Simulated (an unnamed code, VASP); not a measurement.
# GeS: VASP beside the unnamed code, part 2 of 2

One calculation is typed for both programs; each brings its own data sets. How far apart do they land? The cell is taken from a series of runs on this material, whose earlier steps may have relaxed, scaled, displaced or heated it; both programs get it as it stands.

VASP 6.6.1 and the unnamed code.

So far: The structure; the unnamed code: relaxation of cell and atoms, PBE with D3(BJ), pair 1.

### 3. VASP: relaxation of cell and atoms, PBE with D3(BJ), pair 1

Level of this step: PBE with D3(BJ); plane waves and PAW (S, Ge_d) (VASP).

The same cell, functional and mesh now go to VASP, with its own data sets.

Lines of VASP's logs that name or quote its potential files are left out.

INCAR reads:

```
SYSTEM = GeS
PREC = Accurate
ENCUT = 500
EDIFF = 1E-07
NELM = 120
ISMEAR = 0
SIGMA = 0.01
LREAL = .FALSE.
ALGO = Normal
GGA = PE
IVDW = 12
NBANDS = 49
LORBIT = 11
LWAVE = .FALSE.
LCHARG = .FALSE.
ISIF = 3
IBRION = 2
NSW = 80
EDIFFG = -0.005
LASPH = .TRUE.
GGA_COMPAT = .FALSE.
NELMIN = 4
EFERMI = MIDGAP
KPAR = 2
```

POSCAR reads:

```
GeS
1.0
   10.6562110000      0.0000000000      0.0000000000
    0.0000000000      3.6834450000      0.0000000000
    0.0000000000      0.0000000000      4.3521640000
S Ge
4 4
Direct
    0.8494765166      0.2499999321      0.4950960028
    0.6505234365      0.7500000679      0.9950960028
    0.3494765635      0.2499999321      0.0049042270
    0.1505234834      0.7500000679      0.5049042270
    0.1244816755      0.2499999321      0.1347366505
    0.3755182776      0.7500000679      0.6347368803
    0.6244817224      0.2499999321      0.3652633495
    0.8755183245      0.7500000679      0.8652633495
```

KPOINTS reads:

```
Automatic mesh
0
Gamma
4 8 8
0 0 0
```

The projector-augmented-wave data sets are S and Ge_d (PBE family, release 64).

On the command line:

```sh
> mpirun -np 2 vasp_std
```

Numbers of over 12 decimals in the logs are rounded to 6 here.

The log of the run:

```text
[banner, memory and clock lines left out]
running    2 mpi-ranks, on    1 nodes
 distrk:  each k-point on    1 cores,    2 groups
 distr:  one band on    1 cores,    1 groups

 POSCAR found type information on POSCAR S Ge
 POSCAR found :  2 types and       8 ions
 LDA part: xc-table for (Slater+PW92), standard interpolation
 POSCAR, INCAR and KPOINTS ok, starting setup
 FFT: planning ... GRIDC
 FFT: planning ... GRID_SOFT
 FFT: planning ... GRID
 WAVECAR not read
 entering main loop
       N       E                     dE             d eps       ncg     rms          rms(c)
DAV:   1     0.921994125276E+03    0.92199E+03   -0.35673E+04  9367   0.353E+03
DAV:   2     0.149564143086E+03   -0.77243E+03   -0.74042E+03  7350   0.972E+02
DAV:   3    -0.224371062404E+02   -0.17200E+03   -0.16424E+03  8578   0.231E+02
DAV:   4    -0.369278255323E+02   -0.14491E+02   -0.14268E+02  8869   0.730E+01
DAV:   5    -0.374399618803E+02   -0.51214E+00   -0.51027E+00  8933   0.140E+01    0.128E+01
DAV:   6    -0.366429658791E+02    0.79700E+00   -0.17508E+00 10415   0.682E+00    0.834E+00
DAV:   7    -0.366461280498E+02   -0.31622E-02   -0.64774E-01  9687   0.285E+00    0.203E+00
DAV:   8    -0.366376490391E+02    0.84790E-02   -0.73117E-02 10083   0.190E+00    0.390E-01
DAV:   9    -0.366380894628E+02   -0.44042E-03   -0.97344E-03  8878   0.642E-01    0.148E-01
DAV:  10    -0.366382055733E+02   -0.11611E-03   -0.85405E-04  8790   0.145E-01    0.697E-02
DAV:  11    -0.366382721459E+02   -0.66573E-04   -0.11156E-04 10167   0.652E-02    0.248E-02
DAV:  12    -0.366382684999E+02    0.36460E-05   -0.37892E-05  9383   0.277E-02    0.110E-02
DAV:  13    -0.366382703318E+02   -0.18320E-05   -0.10164E-05  9270   0.205E-02    0.518E-03
DAV:  14    -0.366382702787E+02    0.53105E-07   -0.12469E-06  7439   0.722E-03    0.282E-03
DAV:  15    -0.366382701576E+02    0.12115E-06   -0.20751E-07  6125   0.291E-03    0.934E-04
DAV:  16    -0.366382701619E+02   -0.43274E-08   -0.50405E-08  4987   0.135E-03
   1 F= -.39256644E+02 E0= -.39256644E+02  d E =-.392566E+02
[...]
2 F= -.39256714E+02 E0= -.39256714E+02  d E =-.692002E-04
[...]
3 F= -.39256727E+02 E0= -.39256727E+02  d E =-.823358E-04
 curvature:  -0.37 expect dE=-0.146E-04 dE for cont linesearch -0.893E-07
 trial: gam= 0.14059 g(F)=  0.236E-04 g(S)=  0.161E-04 ort = 0.746E-05 (trialstep = 0.944E+00)
 search vector abs. value=  0.463E-04
 bond charge predicted
       N       E                     dE             d eps       ncg     rms          rms(c)
DAV:   1    -0.366378406369E+02   -0.11887E-03   -0.46508E-03  8789   0.356E-01    0.435E-02
DAV:   2    -0.366378288616E+02    0.11775E-04   -0.18006E-04 10433   0.144E-01    0.271E-02
DAV:   3    -0.366378149207E+02    0.13941E-04   -0.12953E-05 11298   0.454E-02    0.743E-03
DAV:   4    -0.366378147940E+02    0.12667E-06   -0.92315E-06  9990   0.208E-02    0.196E-03
DAV:   5    -0.366378148305E+02   -0.36494E-07   -0.71351E-07  7440   0.825E-03
   4 F= -.39256752E+02 E0= -.39256752E+02  d E =-.248357E-04
 trial-energy change:   -0.000025  1 .order   -0.000026   -0.000038   -0.000013
 step:   1.6645(harm=  1.4197)  dis= 0.00075  next Energy=   -39.256756 (dE=-0.294E-04)
 reached required accuracy - stopping structural energy minimisation
```

Parts of OUTCAR (step 3):

```text
ion  position               nearest neighbor table
   1  0.849  0.250  0.495-   8 2.46   8 2.46   7 2.46
   2  0.651  0.750  0.995-   7 2.46   7 2.46   8 2.46
   3  0.349  0.250  0.005-   6 2.46   6 2.46   5 2.46
   4  0.151  0.750  0.505-   5 2.46   5 2.46   6 2.46
   5  0.124  0.250  0.135-   4 2.46   4 2.46   3 2.46
   6  0.376  0.750  0.635-   3 2.46   3 2.46   4 2.46
   7  0.624  0.250  0.365-   2 2.46   2 2.46   1 2.46
   8  0.876  0.750  0.865-   1 2.46   1 2.46   2 2.46

  LATTYP: Found a simple orthorhombic cell.
 ALAT       =     3.6834450000
 B/A-ratio  =     1.1815471658
 C/A-ratio  =     2.8930012529

 Subroutine GETGRP returns: Found  8 space group operations
 (whereof  2 operations were pure point group operations)

The static configuration has the point symmetry S_2 .
 The point group associated with its full space group is D_2h.

 Found     75 irreducible k-points:

   k-points           NKPTS =     75   k-points in BZ     NKDIM =     75   number of bands    NBANDS=     49

   dimension x,y,z NGX =    80 NGY =   28 NGZ =   32
   dimension x,y,z NGXF=   160 NGYF=   56 NGZF=   64

   ENCUT  =  500.0 eV  36.75 Ry    6.06 a.u.  19.43  6.72  7.93*2*pi/ulx,y,z

   NELECT =      80.0000    total number of electrons

 k-points in reciprocal lattice and weights: Automatic mesh
   0.00000000  0.00000000  0.00000000       0.004
   0.25000000  0.00000000  0.00000000       0.008
   0.50000000  0.00000000  0.00000000       0.004
   0.00000000  0.12500000  0.00000000       0.008
   0.25000000  0.12500000  0.00000000       0.016
   0.50000000  0.12500000  0.00000000       0.008
   0.00000000  0.25000000  0.00000000       0.008
   0.25000000  0.25000000  0.00000000       0.016
   0.50000000  0.25000000  0.00000000       0.008
[...]
0.25000000  0.50000000  0.50000000       0.008
   0.50000000  0.50000000  0.50000000       0.004

 Edisp (eV)   -2.61901

 average (electrostatic) potential at core
       1 -86.8634       2 -86.8634       3 -86.8634       4 -86.8634       5 -74.4773
       6 -74.4773       7 -74.4773       8 -74.4773

 E-fermi :   5.1311

 k-point     1 :       0.0000    0.0000    0.0000
  band No.  band energies     occupation
    ...
     36       2.5713      2.00000
     37       2.9653      2.00000
     38       3.7078      2.00000
     39       3.8074      2.00000
     40       4.5009      2.00000
     41       5.7614      0.00000
     42       7.2630      0.00000
     43       7.3736      0.00000
     44       7.5819      0.00000
     45       7.7839      0.00000
    ...

 k-point     2 :       0.2500    0.0000    0.0000
  band No.  band energies     occupation
    ...
     36       2.5674      2.00000
     37       2.9056      2.00000
     38       3.2032      2.00000
     39       3.9413      2.00000
     40       4.4283      2.00000
     41       6.3501      0.00000
     42       7.1464      0.00000
     43       7.2457      0.00000
     44       7.5175      0.00000
     45       7.9979      0.00000
    ...

 k-point     3 :       0.5000    0.0000    0.0000
  band No.  band energies     occupation
    ...
     36       2.6045      2.00000
     37       2.7498      2.00000
     38       2.7498      2.00000
     39       4.2097      2.00000
     40       4.2097      2.00000
     41       7.0608      0.00000
     42       7.0608      0.00000
     43       7.1989      0.00000
     44       7.1989      0.00000
     45       8.3613      0.00000
    ...

 Edisp (eV)   -2.61894

  Total       0.00938    -0.01611     0.00900     0.00000     0.00000     0.00000
  in kB       0.08805    -0.15132     0.08448     0.00000     0.00000     0.00000
  external pressure =        0.01 kB  Pullay stress =        0.00 kB

  energy-cutoff  :      500.00
  volume of cell :      170.61
      direct lattice vectors                 reciprocal lattice vectors
    10.651024972  0.000000000  0.000000000     0.093887678  0.000000000  0.000000000
     0.000000000  3.680452651 -0.000000000     0.000000000  0.271705710  0.000000000
     0.000000000 -0.000000000  4.352307695     0.000000000  0.000000000  0.229763167

 POSITION                                       TOTAL-FORCE (eV/Angst)
 -----------------------------------------------------------------------------------
      9.04763      0.92011      2.15426         0.001226      0.000000     -0.001856
      6.92891      2.76034      4.33041        -0.001226      0.000000     -0.001856
      3.72211      0.92011      0.02190         0.001226     -0.000000      0.001856
      1.60340      2.76034      2.19805        -0.001226     -0.000000      0.001856
      1.32586      0.92011      0.58575        -0.000469      0.000000     -0.002812
      3.99965      2.76034      2.76190         0.000469      0.000000     -0.002812
      6.65137      0.92011      1.59041        -0.000469     -0.000000      0.002812
      9.32516      2.76034      3.76656         0.000469     -0.000000      0.002812
 -----------------------------------------------------------------------------------
    total drift:                               -0.001533      0.001055      0.000668

  FREE ENERGIE OF THE ION-ELECTRON SYSTEM (eV)
  ---------------------------------------------------
  free  energy   TOTEN  =       -39.2567515795 eV

  energy  without entropy=      -39.2567515795  energy(sigma->0) =      -39.25675158

 reached required accuracy - stopping structural energy minimisation

 total charge
# of ion       s       p       d       tot
------------------------------------------
    1        1.354   2.337   0.000   3.690
    2        1.354   2.337   0.000   3.690
    3        1.354   2.337   0.000   3.690
    4        1.354   2.337   0.000   3.690
    5        1.312   0.788  10.035  12.135
    6        1.312   0.788  10.035  12.135
    7        1.312   0.788  10.035  12.135
    8        1.312   0.788  10.035  12.135
--------------------------------------------------
tot         10.664  12.499  40.140  63.303

[... 3 further parts left out ...]
```

CONTCAR:

```
GeS
   1.00000000000000
    10.6510249716042669    0.0000000000000000    0.0000000000000000
     0.0000000000000000    3.6804526509550084   -0.0000000000000000
     0.0000000000000000   -0.0000000000000000    4.3523076953577107
  S               Ge
     4     4
Direct
     0.8494605083223429    0.2499999321000033    0.4949692987236868
     0.6505394447776586    0.7500000678999967    0.9949692987236868
     0.3494605552223415    0.2499999321000033    0.0050309310763073
     0.1505394916776570    0.7500000678999967    0.5050309310763074
     0.1244820939708630    0.2499999321000033    0.1345827263030605
     0.3755178591291384    0.7500000678999967    0.6345829561030547
     0.6244821408708615    0.2499999321000033    0.3654172736969394
     0.8755179060291370    0.7500000678999967    0.8654172736969394
```

### 4. Differences

Known differences besides the potentials themselves: fixed occupations in the unnamed code, narrow Gaussian smearing in VASP; the cutoff is 420 eV in the unnamed code and 500 eV in VASP; the unnamed code adds a Pulay correction to the stress that steers its cell, VASP none. Total energies have different zeros and are not compared.

Both answers:

| quantity | unnamed code | VASP | difference |
| --- | --- | --- | --- |
| volume (Å³) | 170.88 | 170.61 | +0.15 % |
| edge a after relaxation, in the typed setting (Å) | 10.658 | 10.651 | +0.07 % |
| edge b after relaxation, in the typed setting (Å) | 3.682 | 3.680 | +0.04 % |
| edge c after relaxation, in the typed setting (Å) | 4.354 | 4.352 | +0.04 % |

### 5. The unnamed code: relaxation of cell and atoms, PBE with D3(BJ), pair 2

The relaxed volume is the usual yardstick between codes: in a stiff, nearly cubic crystal its relative difference is about their pressure difference at one cell divided by the bulk modulus.

The cell is taken from a series of runs on this material, whose earlier steps may have relaxed, scaled, displaced or heated it; both programs get it as it stands.

input.yaml reads:

```yaml
crystal:
  lattice:
    - [10.6583193874, 0.0, 0.0]
    - [0.0, 3.6819643227, 0.0]
    - [0.0, 0.0, 4.3542346622]
  atoms:
    - { symbol: S, position: [0.8493797353, 0.25, 0.494816792] }
    - { symbol: S, position: [0.6506202647, 0.75, -0.005183208] }
    - { symbol: S, position: [0.3493797353, 0.25, 1.005183208] }
    - { symbol: S, position: [0.1506202647, 0.75, 0.505183208] }
    - { symbol: Ge, position: [0.1244647411, 0.25, 0.1350160953] }
    - { symbol: Ge, position: [0.3755352589, 0.75, 0.6350160953] }
    - { symbol: Ge, position: [0.6244647411, 0.25, 0.3649839047] }
    - { symbol: Ge, position: [0.8755352589, 0.75, 0.8649839047] }
kpoints:
  mp_grid: { grid: [6, 12, 12] }
hamiltonian:
  xc: pbe
  dispersion: d3bj
  pseudopotentials: { kind: paw, paw: { folder: soft_1 } }
scf:
  occupations: { method: fixed }
output:
  forces: true
  stress: true
  eigenvalues: true
relax:
  adjacent_minimum: "off"
  f_tol: 0.001
  max_steps: 60
  cell: { stress_tol: 0.01 }
```

On the command line:

```sh
> dft run input.yaml --threads 8 --pin off --max-ram 16384MiB --backend cpu --events-out ev --progress --plain --runs-dir out
```

The log of the run:

```text
[...]
Crystal: 8 atoms, lattice volume = 170.876 Å³
Basis set: ecut = 420 eV, 3353 PW (Γ), exchange–correlation on 144×50×60 points (8 copies of the dense FFT grid, shifted against one another)
Bands: 48, of which v1, the nominal top of the filled ones, is band 40 counted from 1 (39 counted from 0)
Symmetry: 8 space group operations
[...]
k-points: 196 of 864
[...]
atoms:
    - { symbol: S, position: [0.849379, 0.25, 0.494790] }
    - { symbol: S, position: [0.650621, 0.750000, -0.00520998] }
    - { symbol: S, position: [0.349379, 0.25, 1.005210] }
    - { symbol: S, position: [0.150621, 0.750000, 0.505210] }
    - { symbol: Ge, position: [0.124442, 0.25, 0.135104] }
    - { symbol: Ge, position: [0.375558, 0.750000, 0.635104] }
    - { symbol: Ge, position: [0.624442, 0.25, 0.364896] }
    - { symbol: Ge, position: [0.875558, 0.750000, 0.864896] }
[key lines of the parts left out:]
SCF converged after 7 iterations
Free energy (F): -20792.960921 eV
Fermi energy:    6.984457 eV
P = ⅓ Tr σ = -0.0016 GPa (-0.016 kbar)
```

Wall time 63 s (8 threads of Arm Neoverse V2, shared host); peak memory 1.5 GiB.

### 6. VASP: relaxation of cell and atoms, PBE with D3(BJ), pair 2

The same cell, functional and mesh now go to VASP, with its own data sets.

INCAR is that of step 3.

POSCAR reads:

```
GeS
1.0
   10.6583190000      0.0000000000      0.0000000000
    0.0000000000      3.6819640000      0.0000000000
    0.0000000000      0.0000000000      4.3542350000
S Ge
4 4
Direct
    0.8493798131      0.2500000000      0.4948166555
    0.6506203277      0.7500000000      0.9948167703
    0.3493797662      0.2500000000      0.0051832297
    0.1506202807      0.7500000000      0.5051831148
    0.1244647491      0.2500000000      0.1350161395
    0.3755352978      0.7500000000      0.6350160246
    0.6244647960      0.2500000000      0.3649839754
    0.8755352509      0.7500000000      0.8649838605
```

KPOINTS reads:

```
Automatic mesh
0
Gamma
6 12 12
0 0 0
```

On the command line:

```sh
> mpirun -np 2 vasp_std
```

The log of the run:

```text
[... set-up lines as in an earlier step ...]
 entering main loop
       N       E                     dE             d eps       ncg     rms          rms(c)
DAV:   1     0.926666228269E+03    0.92667E+03   -0.35643E+04 24399   0.353E+03
DAV:   2     0.149324700230E+03   -0.77734E+03   -0.74485E+03 19232   0.969E+02
DAV:   3    -0.220770678345E+02   -0.17140E+03   -0.16343E+03 22189   0.230E+02
DAV:   4    -0.369121941014E+02   -0.14835E+02   -0.14553E+02 23332   0.739E+01
[...]
DAV:  14    -0.366382794885E+02    0.61513E-07   -0.11921E-06 19365   0.708E-03    0.281E-03
DAV:  15    -0.366382793750E+02    0.11346E-06   -0.19481E-07 15585   0.283E-03    0.881E-04
DAV:  16    -0.366382793769E+02   -0.18608E-08   -0.50874E-08 13165   0.131E-03
   1 F= -.39256421E+02 E0= -.39256421E+02  d E =-.392564E+02
[...]
2 F= -.39256475E+02 E0= -.39256475E+02  d E =-.542952E-04
[...]
3 F= -.39256497E+02 E0= -.39256497E+02  d E =-.765395E-04
[...]
4 F= -.39256514E+02 E0= -.39256514E+02  d E =-.172426E-04
 trial-energy change:   -0.000017  1 .order   -0.000018   -0.000024   -0.000012
 step:   1.8135(harm=  1.8135)  dis= 0.00063  next Energy=   -39.256521 (dE=-0.235E-04)
 reached required accuracy - stopping structural energy minimisation
```

From OUTCAR (step 6):

```text
 Edisp (eV)   -2.61880

 Edisp (eV)   -2.61880

  Total       0.00102    -0.01166     0.01228     0.00000     0.00000     0.00000
  in kB       0.00961    -0.10950     0.11534     0.00000     0.00000     0.00000
  external pressure =        0.01 kB  Pullay stress =        0.00 kB

 POSITION                                       TOTAL-FORCE (eV/Angst)
 -----------------------------------------------------------------------------------
      9.04837      0.91984      2.15404         0.003352      0.000000     -0.001407
      6.93078      2.75952      4.33094        -0.003352      0.000000     -0.001407
      3.72199      0.91984      0.02286         0.003352     -0.000000      0.001407
      1.60440      2.75952      2.19976        -0.003352     -0.000000      0.001407
      1.32587      0.91984      0.58738        -0.001237      0.000000     -0.003089
      4.00051      2.75952      2.76428         0.001237      0.000000     -0.003089
      6.65225      0.91984      1.58952        -0.001237     -0.000000      0.003089
      9.32689      2.75952      3.76642         0.001237     -0.000000      0.003089
 -----------------------------------------------------------------------------------
    total drift:                                0.000781     -0.000000     -0.000425

  FREE ENERGIE OF THE ION-ELECTRON SYSTEM (eV)
  ---------------------------------------------------
  free  energy   TOTEN  =       -39.2565143275 eV

  energy  without entropy=      -39.2565143275  energy(sigma->0) =      -39.25651433

[... 1 part as in an earlier step ...]

[... 3 further parts left out ...]
[key lines of the parts left out:]
E-fermi :   5.1475
```

### 7. Comparison

Compared:

| quantity | unnamed code | VASP | difference |
| --- | --- | --- | --- |
| volume (Å³) | 170.89 | 170.65 | +0.14 % |
| edge a after relaxation, in the typed setting (Å) | 10.657 | 10.653 | +0.04 % |
| edge b after relaxation, in the typed setting (Å) | 3.682 | 3.679 | +0.06 % |
| edge c after relaxation, in the typed setting (Å) | 4.356 | 4.354 | +0.04 % |

### 8. Summary of results

```
difference in volume (relaxation of cell and atoms, PBE with D3(BJ), pair 1) : 0.15 %
difference in volume (relaxation of cell and atoms, PBE with D3(BJ), pair 2) : 0.14 %
```

**Reading.** The difference in volume is 0.15 % (relaxation of cell and atoms, PBE with D3(BJ), pair 1), within the 1.2 % picked in this series as the mark of a large difference, as far as the stopping tolerances let one tell. 1 further pair of this series is not shown here. Such differences can come from data sets, numerical settings and the points named under the comparisons, not from the functional's error against experiment.

[Lines on the potential files, build, host, timing and source positions are cut from VASP's logs without a mark.]

[Logs are printed without paths, hosts, clocks, repeated set-up lines and the standing remarks that a program may print on its own settings, such as how far it seeks lower states.]

[Hosts, paths, dates, database ids (printed as entryN), source tags and the programs' standing remarks are cut or masked in the printed files.]

[VASP runs that did not converge can be left out without a line of their own.]
